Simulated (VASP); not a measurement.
A run of VASP 6.6.1:

INCAR

```
PREC = Accurate
ENCUT = 520
EDIFF = 1E-6
ISMEAR = 0
SIGMA = 0.05
LREAL = False
LASPH = True
NELM = 150
ALGO = Fast
ISIF = 2
LWAVE = False
LCHARG = False
ISPIN = 2
MAGMOM = 5.12 0.02
LORBIT = 11
LMAXMIX = 4
LDAU = True
LDAUTYPE = 2
LDAUL = 2 -1
LDAUU = 8 0
LDAUJ = 0 0
LDAUPRINT = 1
GGA = PE
NBANDS = 20
```

KPOINTS

```
Automatic mesh
0
Gamma
  6 6 6
```

POSCAR

```
MnSe
1.0
    0.0000000000      2.7239995800      2.7239995800
    2.7239995800      0.0000000000      2.7239995800
    2.7239995800      2.7239995800      0.0000000000
Mn Se
1 1
Direct
    0.0000000000      0.0000000000      0.0000000000
    0.5000000000      0.5000000000      0.5000000000
```

Potentials or basis: VASP PAW PBE potentials, release 64 (Mn_pv, Se).

Launch:

```sh
$ cat potpaw_PBE.64/Mn_pv/POTCAR potpaw_PBE.64/Se/POTCAR > POTCAR
$ mpirun -np 1 vasp_std > vasp.out
```

Hardware: 1 thread of Intel(R) Xeon(R) 6975P-C (Granite Rapids), with other jobs on the host.

Question: Estimate the wall time of this run.

Answer: Run time: 17 s on 1 thread of Intel(R) Xeon(R) 6975P-C (Granite Rapids) (shared host), peak memory 0.19 GiB. Counts: scf iterations 15, k points 16.
